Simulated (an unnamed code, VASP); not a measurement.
**LaAl2Ag3 in VASP and in the unnamed code**

File INCAR:

```
ALGO     = Normal         # electronic algorithm
EDIFF    = 1E-6           # SCF threshold, eV
ENCUT    = 520            # plane-wave cutoff, eV
GGA      = PS             # functional
ISIF     = 2              # what is computed and relaxed
ISMEAR   = 0              # smearing method
LASPH    = True           # aspherical terms in the spheres
LCHARG   = False          # write CHGCAR
LREAL    = False          # projectors in reciprocal space
LWAVE    = False          # write WAVECAR
NBANDS   = 34             # bands
NELM     = 100            # most SCF steps
PREC     = Accurate       # precision mode
SIGMA    = 0.025          # smearing width, eV
```

Contents of KPOINTS:

```
k-points
0
Gamma
  5 5 5
```

Contents of POSCAR:

```
LaAl2Ag3
1.0
    5.5650000000      0.0000000000      0.0000000000
   -2.7825000000      4.8194310000      0.0000000000
    0.0000000000      0.0000000000      4.5210000000
La Al Ag
1 2 3
Direct
    0.0000000000      0.0000000000      0.0000000000
    0.3333333333      0.6666666667      0.0000000000
    0.6666666667      0.3333333333      0.0000000000
    0.5000000000      0.0000000000      0.5000000000
    0.5000000000      0.5000000000      0.5000000000
    0.0000000000      0.5000000000      0.5000000000
```

Input for the unnamed code:

```yaml
crystal:
  lattice:
    - [5.565, 0.0, 0.0]
    - [-2.7825, 4.819431, 0.0]
    - [0.0, 0.0, 4.521]
  atoms:
    - { symbol: La, position: [0.0, 0.0, 0.0] }
    - { symbol: Al, position: [0.3333333333333333, 0.6666666666666666, 0.0] }
    - { symbol: Al, position: [0.6666666666666666, 0.3333333333333333, 0.0] }
    - { symbol: Ag, position: [0.5, 0.0, 0.5] }
    - { symbol: Ag, position: [0.5, 0.5, 0.5] }
    - { symbol: Ag, position: [0.0, 0.5, 0.5] }
basis:
  ecutwfc: 550.0
kpoints:
  mp_grid:
    grid: [5, 5, 5]
hamiltonian:
  xc: pbesol
scf:
  occupations:
    method: gaussian
    width: 0.025
output:
  forces: true
  stress: true
```

Alike in both runs: task single point; functional PBEsol; k mesh 5 × 5 × 5; occupations gaussian, width 0.025 eV; no spin polarisation.

|  | VASP | unnamed code |
| --- | --- | --- |
| version | VASP 6.6.1 | unnamed code |
| potentials or method | VASP PAW PBE potentials, release 64 (La, Al, Ag), cutoff 520 eV | plane waves, PAW |
| valence electrons in the cell | 50 | 74 |

```csv
,VASP,unnamed code,unnamed code less VASP
pressure (GPa),-2.4,-2.3,+0.09
"traceless stress, the component that is largest in VASP (GPa)",-4.58,-4.65,-0.068
```

VASP's potentials were made for PBE, not for PBEsol. With one functional, cell and mesh, what is left measures potentials, basis and numerics. VASP's potentials hold 50 valence electrons a cell and the unnamed code's 74, so a difference there can come from the potentials and not from the codes.

Spin-orbit coupling is off throughout.
